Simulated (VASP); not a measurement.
# BeAu (P2_13) in VASP: notebook, part 2 of 2

VASP 6.6.1. The steps go on from the part before.

## Step 3: Relaxation of cell and atoms, PBEsol

This run uses another cell than the first one, of 12.71 Å³/atom.

Contents of INCAR:

```
PREC = Accurate
ENCUT = 600
EDIFF = 1E-6
ISMEAR = 0
SIGMA = 0.1
LREAL = F
LASPH = T
NELM = 100
ALGO = Normal
ISIF = 3
LWAVE = F
LCHARG = F
GGA = PS
IBRION = 2
NSW = 100
EDIFFG = -0.002
```

Contents of KPOINTS:

```
Automatic mesh
0
Gamma
  8 8 8
```

Contents of POSCAR:

```
BeAu
1.0
    4.6680000000      0.0000000000      0.0000000000
    0.0000000000      4.6680000000      0.0000000000
    0.0000000000      0.0000000000      4.6680000000
Be Au
4 4
Direct
    0.8440000000      0.8440000000      0.8440000000
    0.6560000000      0.1560000000      0.3440000000
    0.3440000000      0.6560000000      0.1560000000
    0.1560000000      0.3440000000      0.6560000000
    0.1500000000      0.1500000000      0.1500000000
    0.3500000000      0.8500000000      0.6500000000
    0.6500000000      0.3500000000      0.8500000000
    0.8500000000      0.6500000000      0.3500000000
```

Potentials or basis: VASP PAW PBE potentials, release 64 (Be, Au).

Command:

```sh
cat potpaw_PBE.64/Be/POTCAR potpaw_PBE.64/Au/POTCAR > POTCAR
mpirun -np 1 vasp_std > vasp.out
```

OUTCAR:

```text
PREC = Accurate
   ENCUT = 600
   EDIFF = 1E-6
   ISMEAR = 0
   LREAL = F
   LASPH = T
   NELM = 100
   ISIF = 3
   GGA = PS
   IBRION = 2
   NSW = 100
   EDIFFG = -0.002

 ion  position               nearest neighbor table
   1  0.844  0.844  0.844-   5 2.47   6 2.48   7 2.48   8 2.48   7 2.53   8 2.53   6 2.53
   2  0.656  0.156  0.344-   6 2.47   5 2.48   7 2.48   8 2.48   7 2.53   8 2.53   5 2.53
   3  0.344  0.656  0.156-   7 2.47   6 2.48   5 2.48   8 2.48   8 2.53   6 2.53   5 2.53
   4  0.156  0.344  0.656-   8 2.47   6 2.48   7 2.48   5 2.48   6 2.53   5 2.53   7 2.53
   5  0.150  0.150  0.150-   1 2.47   2 2.48   3 2.48   4 2.48   3 2.53   4 2.53   2 2.53   6 2.88
                             7 2.88   8 2.88   6 2.88   8 2.88   7 2.88
   6  0.350  0.850  0.650-   2 2.47   1 2.48   3 2.48   4 2.48   3 2.53   4 2.53   1 2.53   8 2.88
                             5 2.88   5 2.88   7 2.88   7 2.88   8 2.88
   7  0.650  0.350  0.850-   3 2.47   2 2.48   1 2.48   4 2.48   4 2.53   2 2.53   1 2.53   8 2.88
                             5 2.88   8 2.88   6 2.88   6 2.88   5 2.88
   8  0.850  0.650  0.350-   4 2.47   2 2.48   3 2.48   1 2.48   2 2.53   1 2.53   3 2.53   7 2.88
                             5 2.88   7 2.88   5 2.88   6 2.88   6 2.88

  LATTYP: Found a simple cubic cell.
 ALAT       =     4.6680000000

  Lattice vectors:

 A1 = (   4.6680000000,   0.0000000000,   0.0000000000)
 A2 = (   0.0000000000,   4.6680000000,   0.0000000000)
 A3 = (   0.0000000000,   0.0000000000,   4.6680000000)

Analysis of symmetry for initial positions (statically):
=====================================================================
 Subroutine PRICEL returns:
 Original cell was already a primitive cell.

 Routine SETGRP: Setting up the symmetry group for a
 simple cubic supercell.

 Subroutine GETGRP returns: Found 12 space group operations
 (whereof  3 operations were pure point group operations)
 out of a pool of 48 trial point group operations.

The static configuration has the point symmetry C_3 .
 The point group associated with its full space group is T   .

[... 171 lines left out ...]
  ext. energy  EPLUGINS =         0.00000000
  ---------------------------------------------------
  free energy    TOTEN  =       -33.34297851 eV

  energy without entropy =      -33.33498875  energy(sigma->0) =      -33.33898363

------------------------ aborting loop because EDIFF is reached ----------------------------------------

  FORCE on cell =-STRESS in cart. coord.  units (eV):
  Direction    XX          YY          ZZ          XY          YZ          ZX
  --------------------------------------------------------------------------------------
  -------------------------------------------------------------------------------------
  Total       -0.6016959     -0.6016959     -0.6016959     -0.0000000      0.0000000      0.0000000
  in kB       -9.4775286     -9.4775286     -9.4775286     -0.0000000      0.0000000      0.0000000
  external PRESSURE =      -9.4775286 kB  Pullay stress =       0.0000000 kB
[... 107 lines left out ...]
  FREE ENERGIE OF THE ION-ELECTRON SYSTEM (eV)
  ---------------------------------------------------
  free  energy   TOTEN  =       -33.3459658609 eV

  energy  without entropy=      -33.3380930337  energy(sigma->0) =      -33.34202945

[... ionic steps 4 to 17 ...]

--------------------------------------- Ionic step       18  -------------------------------------------

 number of electron      52.0000000 magnetization

------------------------ aborting loop because EDIFF is reached ----------------------------------------
[... 79 lines left out ...]
--------------------------------------- Ionic step       20  -------------------------------------------

 number of electron      52.0000000 magnetization

 Free energy of the ion-electron system (eV)
  ---------------------------------------------------
  ext. energy  EPLUGINS =         0.00000000
  ---------------------------------------------------
  free energy    TOTEN  =       -33.35087053 eV

  energy without entropy =      -33.34253309  energy(sigma->0) =      -33.34670181

 E-fermi :   9.0160     XC(G=0): -12.0982

 val. band max:        9.0023471660   @ k =   0.1250   0.1250   0.0000
 cond. band min:       9.0451952081   @ k =   0.3750   0.3750   0.2500
 fundamental gap:      0.0428480421
 Fermi energy:         9.0159540941

 k-point     1 :       0.0000    0.0000    0.0000
  band No.  band energies     occupation
      1      -1.8792      2.00000
      2       1.6069      2.00000
      3       1.6069      2.00000
      4       1.6069      2.00000
      5       2.3320      2.00000
      6       2.3320      2.00000
[... 805 lines left out ...]
     30      12.6941      0.00000
     31      13.4651      0.00000

 [... further k-points ...]

------------------------ aborting loop because EDIFF is reached ----------------------------------------

  FORCE on cell =-STRESS in cart. coord.  units (eV):
  Direction    XX          YY          ZZ          XY          YZ          ZX
  --------------------------------------------------------------------------------------
  -------------------------------------------------------------------------------------
  Total       -0.0057607     -0.0057607     -0.0057607     -0.0000000      0.0000000      0.0000000
  in kB       -0.0913509     -0.0913509     -0.0913509     -0.0000000      0.0000000      0.0000000
  external PRESSURE =      -0.0913509 kB  Pullay stress =       0.0000000 kB
[... 23 lines left out ...]
  FREE ENERGIE OF THE ION-ELECTRON SYSTEM (eV)
  ---------------------------------------------------
  free  energy   TOTEN  =       -33.3508705272 eV

  energy  without entropy=      -33.3425330923  energy(sigma->0) =      -33.34670181

 reached required accuracy - stopping structural energy minimisation
```

OSZICAR:

```text
N       E                     dE             d eps       ncg     rms          rms(c)
DAV:   1     0.310073045731E+03    0.31007E+03   -0.27954E+04  2790   0.178E+03
DAV:   2    -0.237272334087E+02   -0.33380E+03   -0.32320E+03  3007   0.344E+02
DAV:   3    -0.384856003951E+02   -0.14758E+02   -0.14503E+02  3630   0.782E+01
DAV:   4    -0.387198858087E+02   -0.23429E+00   -0.23410E+00  3224   0.103E+01
[... 115 lines left out ...]
DAV:   2    -0.333508677398E+02    0.42711E-06   -0.20633E-06  1521   0.110E-02
  19 F= -.33350868E+02 E0= -.33346702E+02  d E =-.190082E-05
       N       E                     dE             d eps       ncg     rms          rms(c)
DAV:   1    -0.333508745874E+02   -0.64205E-05   -0.40502E-04  2790   0.110E-01    0.124E-02
DAV:   2    -0.333508708179E+02    0.37695E-05   -0.19857E-05  3406   0.328E-02    0.606E-03
DAV:   3    -0.333508705272E+02    0.29068E-06   -0.46781E-07  1675   0.450E-03
  20 F= -.33350871E+02 E0= -.33346702E+02  d E =-.468820E-05
```

Wall time 10 min (1 thread of Intel Xeon 6975P-C (Granite Rapids), shared host); peak memory 0.34 GiB.

What came out:

```
Free energy                           : -33.3509 eV
Relaxed volume                        : 12.63 Å³/atom
Relaxed cell                          : a = 4.658 Å, b = 4.658 Å, c = 4.658 Å, α = 90.00°, β = 90.00°, γ = 90.00°
Space group after relaxing (to 0.1 Å) : P2_13 (No. 198)
Energy gained by relaxing             : 1.0 meV/atom
Ionic steps                           : 20
Pressure after relaxing               : 0.0 GPa
Band gap on the k mesh                : zero (bands 26 and 27 overlap by 1.99 eV)
```

The path:
| step | energy change (eV) | largest force (eV/Å) | pressure (GPa) | volume (Å³) |
| --- | --- | --- | --- | --- |
| 1 | 0.0000 | 0.0736 | -0.95 | 101.72 |
| 2 | -0.0024 | 0.0746 | 0.84 | 100.61 |
| 3 | -0.0030 | 0.0744 | 0.30 | 100.95 |
| 4 | -0.0050 | 0.0598 | 0.22 | 100.96 |
| 5 | -0.0076 | 0.0204 | 0.08 | 100.99 |
| 6 | -0.0076 | 0.0212 | 0.07 | 101.00 |
| 7 | -0.0077 | 0.0127 | -0.12 | 101.12 |
| 8 | -0.0077 | 0.0109 | -0.20 | 101.16 |
| 9 | -0.0078 | 0.0083 | -0.16 | 101.13 |
| 10 | -0.0079 | 0.0066 | -0.06 | 101.07 |
| 11 | -0.0079 | 0.0057 | -0.07 | 101.07 |
| 12 | -0.0079 | 0.0039 | 0.00 | 101.04 |
| 13 | -0.0079 | 0.0034 | 0.00 | 101.03 |
| 14 | -0.0079 | 0.0031 | 0.03 | 101.01 |
| 15 | -0.0079 | 0.0032 | 0.01 | 101.03 |
| 16 | -0.0079 | 0.0030 | 0.02 | 101.02 |
| 17 | -0.0079 | 0.0031 | 0.02 | 101.02 |
| 18 | -0.0079 | 0.0032 | 0.01 | 101.02 |
| 19 | -0.0079 | 0.0025 | 0.01 | 101.03 |
| 20 | -0.0079 | 0.0019 | -0.01 | 101.04 |

Final structure:
```xyz
8
Lattice="4.6575 0.0000 0.0000 0.0000 4.6575 0.0000 0.0000 0.0000 4.6575" Properties=species:S:1:pos:R:3 pbc="T T T"
Be    3.9394    3.9394    3.9394
Be    3.0469    0.7182    1.6106
Be    1.6106    3.0469    0.7182
Be    0.7182    1.6106    3.0469
Au    0.7124    0.7124    0.7124
Au    1.6164    3.9451    3.0412
Au    3.0412    1.6164    3.9451
Au    3.9451    3.0412    1.6164
```

Levels at points of the mesh, in eV from the Fermi level:
```tsv
k point	band 24	band 25	band 26	band 27	band 28	band 29
(0.00, 0.00, 0.00)	-2.33	-0.40	-0.40	-0.40	4.40	4.40
(0.50, 0.00, 0.00)	-1.87	-0.46	-0.46	1.04	1.04	2.94
(0.50, 0.50, 0.00)	-3.52	0.31	0.31	1.20	1.20	3.53
(0.50, 0.50, 0.50)	-3.49	-1.69	-1.69	-1.69	-1.69	6.94
```

Caveat: the PAW data sets were made with another functional, which shifts forces and pressure a little; spin-orbit coupling is left out, which moves the levels of the heavy elements.

## Step 4: Single point, PBEsol

This run uses another cell than the first one, of 12.71 Å³/atom.

Contents of INCAR:

```
PREC = Accurate
ENCUT = 520
EDIFF = 1E-7
ISMEAR = 0
SIGMA = 0.1
LREAL = False
LASPH = True
NELM = 100
ALGO = Normal
ISIF = 2
LWAVE = False
LCHARG = False
GGA = PS
NBANDS = 36
```

Contents of KPOINTS:

```
regular mesh
0
Gamma
  4 4 4
```

POSCAR is that of step 3.

Command:

```sh
cat potpaw_PBE.64/Be/POTCAR potpaw_PBE.64/Au/POTCAR > POTCAR
mpirun -np 1 vasp_std > vasp.out
```

Wall time 21 s (1 thread of Intel Xeon 6975P-C (Granite Rapids), shared host); peak memory 0.21 GiB.

Results (log left out):

```yaml
Free_energy: -33.3518 eV
Pressure: -0.8 GPa
Largest_force: 0.102 eV/Å
Band_gap_on_the_k_mesh: zero (bands 26 and 27 overlap by 1.95 eV)
```

Forces in eV/Å, atoms in the order of the input:
```
Be   0.059  0.059  0.059
Be  -0.059 -0.059  0.059
Be   0.059 -0.059 -0.059
Be  -0.059  0.059 -0.059
Au   0.058  0.058  0.058
Au  -0.058 -0.058  0.058
Au   0.058 -0.058 -0.058
Au  -0.058  0.058 -0.058
```

Levels at points of the mesh, in eV from the Fermi level:
```tsv
k point	band 23	band 24	band 25	band 26	band 27	band 28	band 29	band 30
(0.00, 0.00, 0.00)	-2.25	-2.25	-0.26	-0.26	-0.26	4.50	4.50	4.78
(0.50, 0.00, 0.00)	-1.76	-1.76	-0.40	-0.40	1.12	1.12	2.99	2.99
(0.50, 0.50, 0.00)	-3.44	-3.44	0.37	0.37	1.30	1.30	3.58	3.58
(0.50, 0.50, 0.50)	-3.36	-3.36	-1.58	-1.58	-1.58	-1.58	6.96	6.96
```

Caveat: the PAW data sets were made with another functional, which shifts forces and pressure a little; spin-orbit coupling is left out, which moves the levels of the heavy elements.

## Step 5: Summary

| task | cell | k mesh | cutoff (eV) | gap on the mesh (eV) | pressure (GPa) |
| --- | --- | --- | --- | --- | --- |
| single point | a = 4.659 Å, 8 atoms, atomic positions A | 8 × 8 × 8 | 520 | none | -0.2 |
| relaxation of cell and atoms | relaxed from a = 4.668 Å, 8 atoms, atomic positions B | 8 × 8 × 8 | 600 | none | 0.0 |
| single point | a = 4.668 Å, 8 atoms, atomic positions B | 4 × 4 × 4 | 520 | none | -0.8 |

Alike in all rows: level PBEsol; potentials or basis VASP PAW PBE potentials, release 64 (Be, Au); no spin polarisation; smearing gaussian 0.1 eV.

Caveats: the PAW data sets were made with another functional, which shifts forces and pressure a little; spin-orbit coupling is left out, which moves the levels of the heavy elements.

Absolute energies hang on the potentials; compare differences alone.
